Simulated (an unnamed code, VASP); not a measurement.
# H13C10 (amorphous poly(phenylene vinylene) with methane at 250 K): VASP beside the unnamed code

Wanted: the spread between two codes on one cell, functional and k mesh. Of the first pair: The structure shown is the start of the unnamed-code relaxation below; VASP solves that cell, so the two are compared at the walk's first step.

Main program and level: unnamed code; plane waves, with VASP 6.6.1 beside it; LDA.

### Step 1. The starting structure

The cell holds 138 atoms: 60 C and 78 H. Its edges and angles: a = 10.221 Å, b = 10.593 Å, c = 11.549 Å, α = 91.3°, β = 93.0°, γ = 87.4°. As first built, before any earlier steps moved the atoms or strained the cell (in the runner's words): 3 poly(phenylene vinylene) chains of 2 units, 6 methane placed at random, at 0.92 g/cm^3; overlaps pushed apart, then 20 ps at 800 K with MMFF94 bonds, angles, torsions, charges and radii (Halgren, J. Comput. Chem. 17, 490 (1996)) in harmonic and 12-6 forms; charges of ions scaled by 0.8. Snapshot after 30 ps at 250 K and fixed volume.

### Step 2. The unnamed code: relaxation, LDA

The unnamed code runs on its default PAW (the set named soft_2) files.

The two programs are compared at the cell with which this relaxation starts, whose forces are those of its first step.

Contents of input.yaml:

```yaml
crystal:
  lattice:
    - [10.21409, 0.23727, -0.28168]
    - [0.23727, 10.58982, -0.11821]
    - [-0.28168, -0.11821, 11.5452]
  atoms:
    - { symbol: C, position: [0.95067, 0.46452, 0.91772] }
    - { symbol: C, position: [0.96804, 0.4236, 0.04098] }
    - { symbol: C, position: [0.00182, 0.50803, 0.13214] }
    - { symbol: C, position: [0.02567, 0.46724, 0.2458] }
    - { symbol: C, position: [0.01583, 0.3389, 0.27293] }
    - { symbol: C, position: [0.9762, 0.25548, 0.18199] }
    - { symbol: C, position: [0.954, 0.29655, 0.06892] }
    - { symbol: C, position: [0.0453, 0.28808, 0.38771] }
    - { symbol: C, position: [0.11681, 0.34282, 0.47572] }
    - { symbol: C, position: [0.14234, 0.2912, 0.59086] }
    - { symbol: C, position: [0.24047, 0.34145, 0.66706] }
    - { symbol: C, position: [0.26375, 0.29764, 0.77932] }
    - { symbol: C, position: [0.18927, 0.20106, 0.82115] }
    - { symbol: C, position: [0.09253, 0.14975, 0.74447] }
    - { symbol: C, position: [0.06902, 0.19368, 0.6325] }
    - { symbol: C, position: [0.20434, 0.15364, 0.93906] }
    - { symbol: C, position: [0.28083, 0.19836, 0.02814] }
    - { symbol: C, position: [0.27845, 0.15257, 0.14873] }
    - { symbol: H, position: [0.02541, 0.41438, 0.86385] }
    - { symbol: H, position: [0.85266, 0.44094, 0.87824] }
    - { symbol: H, position: [0.96096, 0.56807, 0.90977] }
    - { symbol: H, position: [0.01016, 0.60952, 0.11353] }
    - { symbol: H, position: [0.05173, 0.5373, 0.31499] }
    - { symbol: H, position: [0.96757, 0.15442, 0.20212] }
    - { symbol: H, position: [0.9272, 0.22837, 0.99846] }
    - { symbol: H, position: [0.00901, 0.1924, 0.40049] }
    - { symbol: H, position: [0.16102, 0.43449, 0.46075] }
    - { symbol: H, position: [0.2995, 0.41832, 0.6368] }
    - { symbol: H, position: [0.341, 0.34048, 0.83634] }
    - { symbol: H, position: [0.03247, 0.07436, 0.77576] }
[... 102 atom lines left out ...]
    - { symbol: H, position: [0.18856, 0.5812, 0.86205] }
    - { symbol: C, position: [0.37724, 0.43283, 0.31419] }
    - { symbol: H, position: [0.44197, 0.38894, 0.24869] }
    - { symbol: H, position: [0.36453, 0.36538, 0.38455] }
    - { symbol: H, position: [0.27979, 0.45695, 0.27126] }
    - { symbol: H, position: [0.42174, 0.51973, 0.35087] }
kpoints:
  mp_grid: { grid: [1, 1, 1] }
hamiltonian:
  xc: lda
scf:
  occupations: { method: gaussian, width: 0.05 }
output:
  forces: true
  eigenvalues: true
  stress: true
relax:
  f_tol: 0.05
  max_steps: 70
```

Started as:

```console
dft run input.yaml --threads 4 --pin off --max-ram 8192MiB --backend cpu --events-out ev --progress --plain --runs-dir out
```

Numbers of over 12 decimals in the logs are rounded to 6 here.

What it wrote:

```text
Warning: output.stress: scf.convergence.dr2_threshold = 1e-7 eV (the SCF's general default) is looser than the 1.08e-8 eV advised for a printed stress (1e-10 eV for each atom of the cell: 138, of which 108 are counted). What an SCF threshold leaves in a stress goes as its square root, and in the free energy as the threshold itself, and one threshold admits the most on a small cell: [figures from the program's tests c [...]
Engine: dft, x86_64-unknown-linux-gnu
Pseudopotentials: kind: paw
Pseudopotential: C, paw, valence charge 4, recommended cutoff 420 eV (normal), C.paw
Pseudopotential: H, paw, valence charge 1, recommended cutoff 420 eV (normal), H.paw
Functional definition: SPW92
  exchange = slater_x
  correlation = pw_c
Crystal: 138 atoms, lattice volume = 1247.174 Å³
Basis set: ecut = 420 eV, 24353 PW (Γ)
Bands: 297, of which v1, the nominal top of the filled ones, is band 159 counted from 1 (158 counted from 0)
Symmetry: 1 space group operations
Space group: P1 (ITA 1), of the structure as read, at distance tolerance 1.1e-4 Å
k-points: 1
Non-local potential: C, projectors of the file, l = 0: 2, l = 1: 2, l = 2: 1
Non-local potential: H, projectors of the file, l = 0: 2, l = 1: 1
PAW form: soft (Blöchl's): semilocal exchange-correlation on the pseudo side does not see the compensation charge
PAW frozen core: C, regenerated for the run's functional, and the local potential with it (the file was generated under x = pbe(κ = 0.804, μ = 0.219515), c = pbe(β = 0.066725))
PAW one-centre angular grid: C, 110 points (default); XC on 64 Gauss nodes
PAW one-centre angular grid: H, 110 points (default); XC on 64 Gauss nodes
Initial density: superposition of atomic densities (neutral atoms: chi_scale 0, normalization atom), corrected by the library's trained network
Initial wavefunctions: pseudopotential atomic-orbital guess
Functional: x = slater, c = lda
SCF iter   1: F=—  HF=-15799.556688 eV  |F-HF|=—  |Δ(HF+E_count)|=         —  Δρ=8.82e-3  dr2=7.05e-1  ethr=1.77e-3  ⟨swp⟩=6.0  Hψ=1369  notcnv=0  defer=56
preconditioner: auto → Resta (q_TF=auto, 2.173 Å⁻¹)  ε∞=2.6  [insulator: Δε(μ)=2.213 eV  Ē_g=14.864 eV  σ=0.050 eV  W_gap=1.00  n_scr=214 (ndim 8)  ℏωp=18.8 eV  f_vac=0.109  D(μ)=0.00/eV (n_scr^D=0)  ε∞_Penn≈2.6]
SCF iter   2: F=—  HF=-15799.357321 eV  |F-HF|=—  |Δ(HF+E_count)|=   1.99e-1  Δρ=4.02e-3  dr2=1.35e-1  ethr=2.22e-4  ⟨swp⟩=3.0  Hψ=475  notcnv=0  defer=130
SCF iter   3: F=—  HF=-15799.315857 eV  |F-HF|=—  |Δ(HF+E_count)|=   4.15e-2  Δρ=1.03e-3  dr2=1.81e-2  ethr=4.25e-5  ⟨swp⟩=2.0  Hψ=273  notcnv=0  defer=130
SCF iter   4: F=—  HF=-15799.313421 eV  |F-HF|=—  |Δ(HF+E_count)|=   2.44e-3  Δρ=3.12e-4  dr2=1.66e-3  ethr=5.70e-6  ⟨swp⟩=2.0  Hψ=446  notcnv=0  defer=134
SCF iter   5: F=—  HF=-15799.313416 eV  |F-HF|=—  |Δ(HF+E_count)|=   5.47e-6  Δρ=1.29e-4  dr2=2.54e-4  ethr=5.22e-7  ⟨swp⟩=2.0  Hψ=316  notcnv=0  defer=134
SCF iter   6: F=-15799.313429 eV  HF=-15799.313436 eV  |F-HF|=6.66e-6  |Δ(HF+E_count)|=   2.03e-5  Δρ=4.71e-5  dr2=3.80e-5  ethr=1.97e-8  ⟨swp⟩=15.0  Hψ=2036  notcnv=0
SCF 1 converged in 6 iterations: F = -15799.313429 eV  dr2 = 3.80e-5
  greatest PAW one-centre occupation: 0.669 electrons in one spin orbital (limit 2), on the C atom at site 47 (counted from 0), in its partial waves of l = 0
relax step   1: F+E_penalty+E_count = -15799.31342927 eV  Δ(F+E_penalty+E_count) = +0.000e0 eV  max|allowed force component| = 3.492e-1 eV/Å  Δτ_max = 0.0000 Å  (6 SCF iters, dr2 threshold 6.25e-5 eV, accepted)
Initial density: handed on by an earlier stage of this run
Initial wavefunctions: those handed on with the density
iter 1 solved again at ethr=2.21e-4 eV; its pass at ethr=3.10e-3 eV (dr2=7.04e-1 eV) is discarded
SCF iter   1: F=—  HF=-15799.887218 eV  |F-HF|=—  |Δ(HF+E_count)|=         —  Δρ=9.93e-3  dr2=7.28e-1  ethr=2.21e-4  ⟨swp⟩=1.0  Hψ=1009  notcnv=0  defer=134
[...]
- { symbol: H, position: [0.990162, 0.153955, 0.573941] }
    - { symbol: H, position: [0.136933, 0.077113, 0.951589] }
    - { symbol: H, position: [0.339056, 0.278479, 0.00843618] }
    - { symbol: H, position: [0.372897, 0.128058, 0.179723] }
    - { symbol: H, position: [0.233466, 0.228415, 0.199620] }
    - { symbol: H, position: [0.212369, 0.070848, 0.146779] }
    - { symbol: C, position: [0.562688, 0.883887, 0.00932451] }
    - { symbol: C, position: [0.580672, 0.825188, 0.124762] }
    - { symbol: C, position: [0.680526, 0.734191, 0.149465] }
    - { symbol: C, position: [0.689905, 0.672631, 0.254014] }
    - { symbol: C, position: [0.602271, 0.703089, 0.340436] }
    - { symbol: C, position: [0.504181, 0.796383, 0.316516] }
    - { symbol: C, position: [0.493165, 0.855002, 0.210792] }
    - { symbol: C, position: [0.611673, 0.637293, 0.448878] }
    - { symbol: C, position: [0.567616, 0.681706, 0.550412] }
    - { symbol: C, position: [0.573101, 0.609210, 0.654967] }
    - { symbol: C, position: [0.590965, 0.668053, 0.763766] }
    - { symbol: C, position: [0.604111, 0.597699, 0.863134] }
    - { symbol: C, position: [0.597355, 0.466349, 0.859582] }
    - { symbol: C, position: [0.574504, 0.408234, 0.750915] }
    - { symbol: C, position: [0.563407, 0.477609, 0.651273] }
    - { symbol: C, position: [0.615136, 0.398344, 0.966939] }
    - { symbol: C, position: [0.605055, 0.274386, 0.982502] }
    - { symbol: C, position: [0.628022, 0.213218, 0.095521] }
    - { symbol: H, position: [0.513897, 0.978782, 0.014311] }
    - { symbol: H, position: [0.656343, 0.891262, 0.967117] }
    - { symbol: H, position: [0.499488, 0.826823, 0.949651] }
    - { symbol: H, position: [0.753431, 0.711370, 0.084830] }
    - { symbol: H, position: [0.768760, 0.600394, 0.270496] }
    - { symbol: H, position: [0.432743, 0.820587, 0.381989] }
    - { symbol: H, position: [0.412105, 0.924465, 0.192714] }
    - { symbol: H, position: [0.662243, 0.543411, 0.447198] }
    - { symbol: H, position: [0.530849, 0.780828, 0.557525] }
    - { symbol: H, position: [0.598525, 0.770917, 0.769156] }
    - { symbol: H, position: [0.620154, 0.644770, 0.947860] }
    - { symbol: H, position: [0.564274, 0.305729, 0.744646] }
    - { symbol: H, position: [0.545158, 0.429929, 0.567157] }
    - { symbol: H, position: [0.640412, 0.457282, 0.043895] }
    - { symbol: H, position: [0.577759, 0.212693, 0.907990] }
    - { symbol: H, position: [0.541245, 0.163199, 0.119848] }
    - { symbol: H, position: [0.708798, 0.139938, 0.093844] }
    - { symbol: H, position: [0.654028, 0.281682, 0.165220] }
    - { symbol: C, position: [0.175528, 0.775947, 0.505773] }
    - { symbol: C, position: [0.112359, 0.813922, 0.392433] }
    - { symbol: C, position: [4.708788210160825e-5, 0.893287, 0.386077] }
    - { symbol: C, position: [0.942307, 0.929121, 0.280287] }
    - { symbol: C, position: [0.995099, 0.887989, 0.176071] }
    - { symbol: C, position: [0.109227, 0.809848, 0.182821] }
[...]
- { symbol: C, position: [0.556569, 0.082718, 0.530694] }
    - { symbol: C, position: [0.473788, 0.103571, 0.424266] }
[...]
- { symbol: C, position: [0.918293, 0.549001, 0.603799] }
[...]
- { symbol: C, position: [0.351450, 0.590859, 0.066263] }
[...]
- { symbol: C, position: [0.383287, 0.948232, 0.736911] }
[...]
- { symbol: C, position: [0.719561, 0.312224, 0.398995] }
[...]
- { symbol: C, position: [0.219276, 0.644791, 0.791966] }
    - { symbol: H, position: [0.205230, 0.744404, 0.819435] }
    - { symbol: H, position: [0.324211, 0.623582, 0.779797] }
    - { symbol: H, position: [0.162449, 0.628112, 0.710057] }
    - { symbol: H, position: [0.186114, 0.582646, 0.858432] }
    - { symbol: C, position: [0.377374, 0.432626, 0.312420] }
    - { symbol: H, position: [0.441091, 0.389316, 0.247143] }
    - { symbol: H, position: [0.364232, 0.364912, 0.381301] }
    - { symbol: H, position: [0.280959, 0.457864, 0.270248] }
    - { symbol: H, position: [0.422501, 0.517634, 0.349887] }
```

Wall time 21 s (4 threads of AMD EPYC 9R45 (Zen 5), shared host); peak memory 1.3 GiB.

Reading the cycles: dr2 is the Hartree energy of the density residual (eV), the measure of convergence; HF is the Harris–Foulkes estimate of the energy, which meets the free energy F at convergence.

### Step 3. VASP: single point, LDA, start cell, pair 1

The same cell, functional (in two slightly different forms), mesh and smearing now go to VASP, with its own data sets.

Lines of VASP's logs that name or quote its potential files are left out.

Contents of INCAR:

```
SYSTEM = H13C10
PREC = Accurate
ENCUT = 520
EDIFF = 1E-06
NELM = 120
ISMEAR = 0
SIGMA = 0.05
LREAL = Auto
ALGO = Normal
GGA = CA
NBANDS = 255
LORBIT = 11
LWAVE = .FALSE.
LCHARG = .FALSE.
ISIF = 2
LASPH = .TRUE.
GGA_COMPAT = .FALSE.
EFERMI = MIDGAP
```

Contents of POSCAR:

```
H13C10
1.0
   10.2140900000      0.2372700000     -0.2816800000
    0.2372700000     10.5898200000     -0.1182100000
   -0.2816800000     -0.1182100000     11.5452000000
C H
60 78
Direct
    0.9506658667      0.4645234327      0.9177229391
    0.9680388706      0.4236009637      0.0409824913
    0.0018190155      0.5080339903      0.1321386445
    0.0256678999      0.4672379045      0.2457958569
    0.0158278856      0.3389016485      0.2729290062
    0.9761950642      0.2554803449      0.1819868826
    0.9540008944      0.2965481060      0.0689185050
    0.0452961230      0.2880770423      0.3877120014
    0.1168053702      0.3428217763      0.4757238245
    0.1423367617      0.2912016934      0.5908616889
    0.2404698336      0.3414502274      0.6670562982
    0.2637530515      0.2976389070      0.7793176259
    0.1892677280      0.2010573349      0.8211533729
    0.0925261886      0.1497523293      0.7444708623
    0.0690231942      0.1936756876      0.6324998143
    0.2043412431      0.1536402020      0.9390587127
    0.2808337296      0.1983596244      0.0281375235
    0.2784479321      0.1525723320      0.1487257725
    0.5562963593      0.8867362274      0.0048174694
    0.5766316319      0.8278069972      0.1213474572
    0.6800783823      0.7387047751      0.1464579886
    0.6910930465      0.6763100057      0.2518980784
    0.6015545897      0.7043964854      0.3389125009
    0.5000804580      0.7960138484      0.3146727177
    0.4872855351      0.8550814413      0.2079078549
    0.6118071790      0.6377185816      0.4482571597
    0.5654387482      0.6814943701      0.5504133524
    0.5714909530      0.6080868967      0.6558534736
    0.5883301611      0.6677092937      0.7657078921
    0.6016346150      0.5968975169      0.8661459043
[... 102 atom lines left out ...]
    0.1558528752      0.6260982241      0.7126868057
    0.1885553396      0.5811962958      0.8620479058
    0.4419744238      0.3889424312      0.2486896927
    0.3645284535      0.3653759581      0.3845469517
    0.2797888264      0.4569463787      0.2712578862
    0.4217425947      0.5197264127      0.3508673140
```

Contents of KPOINTS:

```
Automatic mesh
0
Gamma
1 1 1
0 0 0
```

The projector-augmented-wave data sets are C and H (LDA family, release 64).

Started as:

```console
export OMP_NUM_THREADS=3
mpirun -np 1 vasp_gam
```

What it wrote:

```text
[banner, memory and clock lines left out]
running    1 mpi-ranks, on    1 nodes
[...]
Offloading initialized ...    1 GPUs detected
[...]
LDA part: xc-table for (Slater(with rela. corr.)+CA(PZ))
 , standard interpolation
 POSCAR, INCAR and KPOINTS ok, starting setup
[...]
entering main loop
       N       E                     dE             d eps       ncg     rms          rms(c)
DAV:   1     0.179064140845E+04    0.17906E+04   -0.16201E+05   518   0.115E+03
DAV:   2    -0.739210491437E+03   -0.25299E+04   -0.23738E+04   645   0.262E+02
DAV:   3    -0.964203887354E+03   -0.22499E+03   -0.22271E+03   652   0.780E+01
DAV:   4    -0.969862027569E+03   -0.56581E+01   -0.56436E+01   652   0.143E+01
[...]
DAV:  15    -0.881037805884E+03    0.48162E-05   -0.21908E-05   620   0.126E-02    0.608E-03
DAV:  16    -0.881037803627E+03    0.22564E-05   -0.53173E-06   628   0.820E-03    0.417E-03
DAV:  17    -0.881037802844E+03    0.78370E-06   -0.26728E-06   564   0.589E-03
   1 F= -.88103780E+03 E0= -.88103780E+03  d E =0.000000E+00
```

From OUTCAR (step 3):

```text
  FREE ENERGIE OF THE ION-ELECTRON SYSTEM (eV)
  ---------------------------------------------------
  free  energy   TOTEN  =      -881.0378028437 eV

  energy  without entropy=     -881.0378028437  energy(sigma->0) =     -881.03780284
```

The run ends at a pressure of -3.38 GPa, with forces up to 0.31 eV/Å.

[end of part 1 of 2]

[Lines on the potential files, build, host, timing and source positions are cut from VASP's logs without a mark.]

[Logs are printed without paths, hosts, clocks, repeated set-up lines and the standing remarks that a program may print on its own settings, such as how far it seeks lower states.]

[Hosts, paths, dates, database ids (printed as entryN), source tags and the programs' standing remarks are cut or masked in the printed files.]

[VASP runs that did not converge can be left out without a line of their own.]

[The MMFF94 radii named for the starting cell were scaled by 0.96; in molecules described by MMFF94, hydrogen bound to N, O or S took a small fixed 12-6 site in their place.]
